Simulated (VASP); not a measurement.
# YbCu4Au: structure and properties in VASP, part 2 of 12

Wanted: the relaxed cell of YbCu4Au and its properties. Left out of this account: 1 further run (vcrelax: its energy ran away). The start is a computed cell from the Materials Project.

VASP 6.6.1, plane waves and PAW; the level of theory is named at each step.

So far: Set-up; Magnetic order: ferromagnetic.

## Step 2: Magnetic order: ferromagnetic (continued)

Level of this step: LDA, DFT+U (Cu d 4 eV, Yb f 5 eV), spin-polarised from a ferromagnetic start; plane waves and PAW (Yb, Cu, Au) (VASP).

Parts of OUTCAR (step 2):

```text
ion  position               nearest neighbor table
   1  0.000  0.000  0.000-   3 2.93   4 2.93   5 2.93   2 2.93   2 2.93   2 2.93   4 2.93   3 2.93
                             4 2.93   5 2.93   3 2.93   5 2.93   6 3.06   6 3.06   6 3.06   6 3.06
   2  0.375  0.375  0.375-   3 2.50   4 2.50   5 2.50   4 2.50   5 2.50   3 2.50   6 2.93   6 2.93
                             6 2.93   1 2.93   1 2.93   1 2.93
   3  0.875  0.375  0.375-   2 2.50   4 2.50   5 2.50   2 2.50   4 2.50   5 2.50   6 2.93   6 2.93
                             6 2.93   1 2.93   1 2.93   1 2.93
   4  0.375  0.375  0.875-   2 2.50   3 2.50   5 2.50   2 2.50   5 2.50   3 2.50   6 2.93   6 2.93
                             6 2.93   1 2.93   1 2.93   1 2.93
   5  0.375  0.875  0.375-   2 2.50   3 2.50   4 2.50   4 2.50   2 2.50   3 2.50   6 2.93   6 2.93
                             6 2.93   1 2.93   1 2.93   1 2.93
   6  0.750  0.750  0.750-   4 2.93   5 2.93   3 2.93   4 2.93   3 2.93   5 2.93   2 2.93   2 2.93
                             2 2.93   3 2.93   4 2.93   5 2.93   1 3.06   1 3.06   1 3.06   1 3.06

  LATTYP: Found a face centered cubic cell.
 ALAT       =     7.0664780000

 Subroutine GETGRP returns: Found 24 space group operations
 (whereof 24 operations were pure point group operations)

The static configuration has the point symmetry T_d .

 Found     16 irreducible k-points:

   k-points           NKPTS =     16   k-points in BZ     NKDIM =     16   number of bands    NBANDS=     53

   dimension x,y,z NGX =    36 NGY =   36 NGZ =   36
   dimension x,y,z NGXF=    72 NGYF=   72 NGZF=   72

   ENCUT  =  450.0 eV  33.07 Ry    5.75 a.u.   8.64  8.64  8.64*2*pi/ulx,y,z

   NELECT =      79.0000    total number of electrons

 k-points in reciprocal lattice and weights: Automatic mesh
   0.00000000  0.00000000  0.00000000       0.005
   0.16666667  0.00000000  0.00000000       0.037
   0.33333333  0.00000000  0.00000000       0.037
   0.50000000  0.00000000  0.00000000       0.019
   0.16666667  0.16666667  0.00000000       0.028
   0.33333333  0.16666667  0.00000000       0.111
   0.50000000  0.16666667  0.00000000       0.111
  -0.33333333  0.16666667  0.00000000       0.111
  -0.16666667  0.16666667  0.00000000       0.056
[...]
-0.33333333  0.33333333  0.16666667       0.111
  -0.33333333  0.50000000  0.16666667       0.056

atom =   1  type =  1  l = 3

 onsite density matrix

spin component  1

  0.9813 -0.0000 -0.0001  0.0000 -0.0000  0.0000 -0.0000
 -0.0000  0.9822 -0.0000 -0.0000 -0.0000 -0.0000 -0.0000
 -0.0001 -0.0000  0.9813 -0.0000  0.0000  0.0000 -0.0000
  0.0000 -0.0000 -0.0000  0.9812  0.0000 -0.0000 -0.0000
 -0.0000 -0.0000  0.0000  0.0000  0.9813  0.0000  0.0001
  0.0000 -0.0000  0.0000 -0.0000  0.0000  0.9814 -0.0000
 -0.0000 -0.0000 -0.0000 -0.0000  0.0001 -0.0000  0.9813

spin component  2

  0.9813 -0.0000 -0.0002  0.0000 -0.0000  0.0000 -0.0000
 -0.0000  0.9822 -0.0000 -0.0000 -0.0000 -0.0000 -0.0000
 -0.0002 -0.0000  0.9814 -0.0000  0.0000  0.0000 -0.0000
  0.0000 -0.0000 -0.0000  0.9812  0.0000 -0.0000 -0.0000
 -0.0000 -0.0000  0.0000  0.0000  0.9814  0.0000  0.0002
  0.0000 -0.0000  0.0000 -0.0000  0.0000  0.9815 -0.0000
 -0.0000 -0.0000 -0.0000 -0.0000  0.0002 -0.0000  0.9813

 occupancies and eigenvectors

  o =  0.9812  v = -0.7906 -0.0000 -0.6124  0.0000 -0.0000  0.0000 -0.0000  0.0000  0.0000  0.0000  0.0000  0.0000  0.0000  0.0000      0.0000  0.0000  0.0000  0.0000  0.0000  0.0000  0.0000  0.0000  0.0000  0.0000  0.0000  0.0000  0.0000  0.0000
  o =  0.9812  v =  0.0000  0.0000  0.0000  0.0011  0.6124  0.0000 -0.7906  0.0000  0.0000  0.0000  0.0000  0.0000  0.0000  0.0000      0.0000  0.0000  0.0000  0.0000  0.0000  0.0000  0.0000  0.0000  0.0000  0.0000  0.0000  0.0000  0.0000  0.0000
  o =  0.9812  v =  0.0000  0.0000 -0.0000 -1.0000  0.0007 -0.0000 -0.0009  0.0000  0.0000  0.0000  0.0000  0.0000  0.0000  0.0000      0.0000  0.0000  0.0000  0.0000  0.0000  0.0000  0.0000  0.0000  0.0000  0.0000  0.0000  0.0000  0.0000  0.0000
  o =  0.9812  v =  0.0000  0.0000  0.0000  0.0000  0.0000  0.0000  0.0000 -0.7906 -0.0000 -0.6124  0.0000 -0.0000  0.0000 -0.0000      0.0000  0.0000  0.0000  0.0000  0.0000  0.0000  0.0000  0.0000  0.0000  0.0000  0.0000  0.0000  0.0000  0.0000
  o =  0.9812  v =  0.0000  0.0000  0.0000  0.0000  0.0000  0.0000  0.0000  0.0000 -0.0000 -0.0000 -0.0013 -0.6124 -0.0000  0.7906      0.0000  0.0000  0.0000  0.0000  0.0000  0.0000  0.0000  0.0000  0.0000  0.0000  0.0000  0.0000  0.0000  0.0000
  o =  0.9812  v =  0.0000  0.0000  0.0000  0.0000  0.0000  0.0000  0.0000  0.0000  0.0000 -0.0000 -1.0000  0.0008 -0.0000 -0.0010      0.0000  0.0000  0.0000  0.0000  0.0000  0.0000  0.0000  0.0000  0.0000  0.0000  0.0000  0.0000  0.0000  0.0000
  o =  0.9814  v =  0.6124 -0.0000 -0.7906  0.0000 -0.0000  0.0000 -0.0000  0.0000  0.0000  0.0000  0.0000  0.0000  0.0000  0.0000      0.0000  0.0000  0.0000  0.0000  0.0000  0.0000  0.0000  0.0000  0.0000  0.0000  0.0000  0.0000  0.0000  0.0000
  o =  0.9814  v =  0.0000 -0.0000  0.0000 -0.0000 -0.7906  0.0000 -0.6124  0.0000  0.0000  0.0000  0.0000  0.0000  0.0000  0.0000      0.0000  0.0000  0.0000  0.0000  0.0000  0.0000  0.0000  0.0000  0.0000  0.0000  0.0000  0.0000  0.0000  0.0000
  o =  0.9814  v =  0.0000  0.0000 -0.0000  0.0000 -0.0000 -1.0000 -0.0000  0.0000  0.0000  0.0000  0.0000  0.0000  0.0000  0.0000      0.0000  0.0000  0.0000  0.0000  0.0000  0.0000  0.0000  0.0000  0.0000  0.0000  0.0000  0.0000  0.0000  0.0000
  o =  0.9815  v =  0.0000  0.0000  0.0000  0.0000  0.0000  0.0000  0.0000  0.6124 -0.0000 -0.7906  0.0000 -0.0000  0.0000 -0.0000      0.0000  0.0000  0.0000  0.0000  0.0000  0.0000  0.0000  0.0000  0.0000  0.0000  0.0000  0.0000  0.0000  0.0000
  o =  0.9815  v =  0.0000  0.0000  0.0000  0.0000  0.0000  0.0000  0.0000  0.0000 -0.0000  0.0000 -0.0000 -0.7906 -0.0002 -0.6124      0.0000  0.0000  0.0000  0.0000  0.0000  0.0000  0.0000  0.0000  0.0000  0.0000  0.0000  0.0000  0.0000  0.0000
  o =  0.9815  v =  0.0000  0.0000  0.0000  0.0000  0.0000  0.0000  0.0000  0.0000  0.0000 -0.0000  0.0000  0.0001 -1.0000  0.0001      0.0000  0.0000  0.0000  0.0000  0.0000  0.0000  0.0000  0.0000  0.0000  0.0000  0.0000  0.0000  0.0000  0.0000
  o =  0.9822  v =  0.0000  1.0000 -0.0000  0.0000 -0.0000  0.0000  0.0000  0.0000  0.0000  0.0000  0.0000  0.0000  0.0000  0.0000      0.0000  0.0000  0.0000  0.0000  0.0000  0.0000  0.0000  0.0000  0.0000  0.0000  0.0000  0.0000  0.0000  0.0000
[...]
atom =   5  type =  2  l = 2

 onsite density matrix

spin component  1

  0.9333  0.0009 -0.0037 -0.0009  0.0000
  0.0009  0.9333  0.0018 -0.0009 -0.0032
 -0.0037  0.0018  0.9356 -0.0018 -0.0000
 -0.0009 -0.0009 -0.0018  0.9333 -0.0032
  0.0000 -0.0032 -0.0000 -0.0032  0.9356

spin component  2

  0.9333  0.0009 -0.0037 -0.0009  0.0000
  0.0009  0.9333  0.0018 -0.0009 -0.0032
 -0.0037  0.0018  0.9357 -0.0018 -0.0000
 -0.0009 -0.0009 -0.0018  0.9333 -0.0032
  0.0000 -0.0032 -0.0000 -0.0032  0.9357

 occupancies and eigenvectors

  o =  0.9292  v = -0.6671  0.3334 -0.5766 -0.3337 -0.0001  0.0000  0.0000  0.0000  0.0000  0.0000      0.0000  0.0000  0.0000  0.0000  0.0000  0.0000  0.0000  0.0000  0.0000  0.0000
  o =  0.9292  v =  0.0001 -0.5778  0.0001 -0.5776 -0.5766  0.0000  0.0000  0.0000  0.0000  0.0000      0.0000  0.0000  0.0000  0.0000  0.0000  0.0000  0.0000  0.0000  0.0000  0.0000
  o =  0.9292  v =  0.0000  0.0000  0.0000  0.0000  0.0000 -0.6470  0.1828 -0.5593 -0.4642 -0.1405      0.0000  0.0000  0.0000  0.0000  0.0000  0.0000  0.0000  0.0000  0.0000  0.0000
  o =  0.9292  v =  0.0000  0.0000  0.0000  0.0000  0.0000  0.1625 -0.6416  0.1405 -0.4791 -0.5593      0.0000  0.0000  0.0000  0.0000  0.0000  0.0000  0.0000  0.0000  0.0000  0.0000
  o =  0.9351  v =  0.0000  0.0000  0.0000  0.0000  0.0000  0.5774  0.5774 -0.0000 -0.5774  0.0000      0.0000  0.0000  0.0000  0.0000  0.0000  0.0000  0.0000  0.0000  0.0000  0.0000
  o =  0.9351  v = -0.5774 -0.5774 -0.0000  0.5774  0.0000  0.0000  0.0000  0.0000  0.0000  0.0000      0.0000  0.0000  0.0000  0.0000  0.0000  0.0000  0.0000  0.0000  0.0000  0.0000
  o =  0.9388  v =  0.4708 -0.2354 -0.8170  0.2354  0.0000  0.0000  0.0000  0.0000  0.0000  0.0000      0.0000  0.0000  0.0000  0.0000  0.0000  0.0000  0.0000  0.0000  0.0000  0.0000
  o =  0.9388  v =  0.0000 -0.4077  0.0000 -0.4077  0.8170  0.0000  0.0000  0.0000  0.0000  0.0000      0.0000  0.0000  0.0000  0.0000  0.0000  0.0000  0.0000  0.0000  0.0000  0.0000
  o =  0.9388  v =  0.0000  0.0000  0.0000  0.0000  0.0000 -0.4708  0.2354  0.8170 -0.2354  0.0000      0.0000  0.0000  0.0000  0.0000  0.0000  0.0000  0.0000  0.0000  0.0000  0.0000
  o =  0.9388  v =  0.0000  0.0000  0.0000  0.0000  0.0000  0.0000 -0.4077 -0.0000 -0.4077  0.8170      0.0000  0.0000  0.0000  0.0000  0.0000  0.0000  0.0000  0.0000  0.0000  0.0000

 average (electrostatic) potential at core
       1 -28.7408       2 -63.6279       3 -63.6279       4 -63.6279       5 -63.6279
       6 -67.5516

 E-fermi :   6.1619

 spin component 1
 k-point     1 :       0.0000    0.0000    0.0000
  band No.  band energies     occupation
    ...
     36       5.2915      1.00000
     37       5.2915      1.00000
     38       6.1583      0.51539
     39       6.1583      0.51539
     40       6.1583      0.51539
     41       6.2937      0.05532
     42       8.7859     -0.00000
     43       8.7859     -0.00000
     44       9.0172     -0.00000
     45      10.5962      0.00000
    ...

 k-point     2 :       0.1667    0.0000    0.0000
  band No.  band energies     occupation
    ...
     34       5.2622      1.00000
     35       5.2950      1.00000
     36       5.2953      1.00000
     37       5.2953      1.00000
     38       5.3407      1.00000
     39       6.2344      0.21443
     40       6.2344      0.21443
     41       6.6887     -0.00062
     42       8.6202     -0.00000
     43       8.6202     -0.00000
    ...

 k-point     3 :       0.3333    0.0000    0.0000
  band No.  band energies     occupation
    ...
     34       5.2646      1.00000
     35       5.2991      1.00000
     36       5.2998      1.00000
     37       5.2998      1.00000
     38       5.3019      1.00000
     39       6.4156     -0.03518
     40       6.4156     -0.03518
     41       6.4819     -0.02307
     42       8.6302     -0.00000
     43       8.6302     -0.00000
    ...

 k-point     4 :       0.5000    0.0000    0.0000
  band No.  band energies     occupation
    ...
     34       5.2582      1.00000
     35       5.3011      1.00000
     36       5.3011      1.00000
     37       5.3054      1.00000
     38       5.3201      1.00000
     39       6.2956      0.05154
     40       6.5146     -0.01588
     41       6.5146     -0.01588
     42       8.8983     -0.00000
     43       8.8983     -0.00000
    ...

 k-point     5 :       0.1667    0.1667    0.0000
  band No.  band energies     occupation
    ...
     36       5.2952      1.00000
     37       5.2966      1.00000
     38       5.3654      1.00000
     39       6.1348      0.61350
     40       6.1348      0.61350
     41       6.1710      0.46153
     42       8.7173     -0.00000
     43       8.9510     -0.00000
     44       9.9854     -0.00000
     45      10.9142      0.00000
    ...

 k-point     6 :       0.3333    0.1667    0.0000
  band No.  band energies     occupation
    ...
     35       5.2924      1.00000
     36       5.2975      1.00000
     37       5.3033      1.00000
     38       5.3041      1.00000
     39       5.5271      1.00003
     40       6.1984      0.34837
     41       6.6062     -0.00367
     42       8.7615     -0.00000
     43       9.0344     -0.00000
     44       9.9494     -0.00000
    ...

  Total       -4.1243876     -4.1243876     -4.1243876      0.0000000     -0.0000000     -0.0000000
  in kB      -74.9067593    -74.9067593    -74.9067593      0.0000000     -0.0000000     -0.0000000
  external PRESSURE =     -74.9067593 kB  Pullay stress =       0.0000000 kB

  energy-cutoff  :      450.00
  volume of cell :       88.22
      direct lattice vectors                 reciprocal lattice vectors
     0.000000000  3.533239000  3.533239000    -0.141513212  0.141513212  0.141513212
     3.533239000  0.000000000  3.533239000     0.141513212 -0.141513212  0.141513212
     3.533239000  3.533239000  0.000000000     0.141513212  0.141513212 -0.141513212

 POSITION                                       TOTAL-FORCE (eV/Angst)
 -----------------------------------------------------------------------------------
      0.00000      0.00000      0.00000        -0.000000     -0.000000     -0.000000
      2.65033      2.65033      2.65033         0.054534      0.054534      0.054534
      2.65033      4.41615      4.41615         0.054534     -0.054534     -0.054534
      4.41615      4.41615      2.65033        -0.054534     -0.054534      0.054534
      4.41615      2.65033      4.41615        -0.054534      0.054534     -0.054534
      5.29986      5.29986      5.29986        -0.000000     -0.000000     -0.000000
 -----------------------------------------------------------------------------------
    total drift:                               -0.000000     -0.000000      0.000001

  FREE ENERGIE OF THE ION-ELECTRON SYSTEM (eV)
  ---------------------------------------------------
  free  energy   TOTEN  =       -22.8675055375 eV

  energy  without entropy=      -22.8549142829  energy(sigma->0) =      -22.86330845

 total charge
# of ion       s       p       d       f       tot
--------------------------------------------------
    1        2.154   6.058   0.378  13.730  22.321
    2        0.473   0.329   9.320   0.000  10.122
    3        0.473   0.329   9.320   0.000  10.122
    4        0.473   0.329   9.320   0.000  10.122
    5        0.473   0.329   9.320   0.000  10.122
    6        0.654   0.334   8.652   0.000   9.640
--------------------------------------------------
tot          4.699   7.708  46.312  13.730  72.449

 magnetization (x)
# of ion       s       p       d       f       tot
--------------------------------------------------
    1       -0.000  -0.000   0.000  -0.000  -0.000
    2       -0.000   0.000  -0.000   0.000  -0.000
    3       -0.000   0.000  -0.000   0.000  -0.000
    4       -0.000   0.000  -0.000   0.000  -0.000
    5       -0.000   0.000  -0.000   0.000  -0.000
    6       -0.000   0.000  -0.000   0.000   0.000
--------------------------------------------------
tot         -0.000   0.000  -0.000  -0.000  -0.000

[... 6 further parts left out ...]
```

The k-mesh is coarse for a metal. DFT+U on an f shell has many metastable occupations, and no search among them was made. A U on the itinerant d states of such a compound is hard to justify; it moves the bands at the Fermi level. The PAW data sets were made with PBE, a small mismatch for LDA. At this level the cell is under a tension of 7.5 GPa, so at these settings it is away from equilibrium.

Numbers from this step:

```
SCF cycles              : 59
electrons               : 79
bands                   : 53
irreducible k-points    : 16
symmetry operations     : 24
free energy (TOTEN)     : -22.87 eV
energy at zero smearing : -22.86 eV
Fermi energy            : 6.162 eV
pressure                : -7.491 GPa
metallic                : yes
```

The spin moment in the PAW sphere vanishes on all atoms.

Force by atom:

| atom | x (eV/Å) | y (eV/Å) | z (eV/Å) | size |
| --- | --- | --- | --- | --- |
| Yb1 | 0.0000 | 0.0000 | 0.0000 | 0.0000 |
| Cu2 | 0.0545 | 0.0545 | 0.0545 | 0.0945 |
| Cu3 | 0.0545 | -0.0545 | -0.0545 | 0.0945 |
| Cu4 | -0.0545 | -0.0545 | 0.0545 | 0.0945 |
| Cu5 | -0.0545 | 0.0545 | -0.0545 | 0.0945 |
| Au6 | 0.0000 | 0.0000 | 0.0000 | 0.0000 |

The moments fall under 0.1 μB, and the mesh shows no gap.

Wall times in the study that this comes from, which may hold more runs than are used here (VASP, LDA+U, spin-polarised, YbCu4Au, cutoff 450 eV), all on 8 MPI ranks of Intel Xeon 6975P-C (Granite Rapids), shared host:

| run | atoms | k-mesh | runs | wall time |
| --- | --- | --- | --- | --- |
| SCF | 6 | 6×6×6 | 3 | 40 s to 1.8 min each |
| SCF | 12 | 6×6×6 | 1 | 4.9 min |
| SCF | 12 | 5×5×3 | 1 | 2.2 min |
| cell relaxation | 6 | 6×6×6 | 1 | 36 s |
| SCF and bands | 6 | 6×6×6 | 1 | 99 s |
| SCF and DOS | 6 | 8×8×8 | 1 | 96 s |
| finite displacements | 6 | 8×8×8 | 1 | 6.3 min |
| SCF and optical response | 6 | 8×8×8 | 1 | 57 s |

(Part 2 of 12 ends here.)

[Lines on the potential files, build, host, timing and source positions are cut from VASP's logs without a mark.]

[Logs are printed without paths, hosts, clocks, repeated set-up lines and the standing remarks that a program may print on its own settings, such as how far it seeks lower states.]

[Hosts, paths, dates, database ids (printed as entryN), source tags and the programs' standing remarks are cut or masked in the printed files.]

[A measured line is paired with the nearest computed mode of its activity, which favours agreement.]

[In band tables of VASP the shares of atoms and orbitals are scaled to a sum of 1 inside the atoms' spheres.]
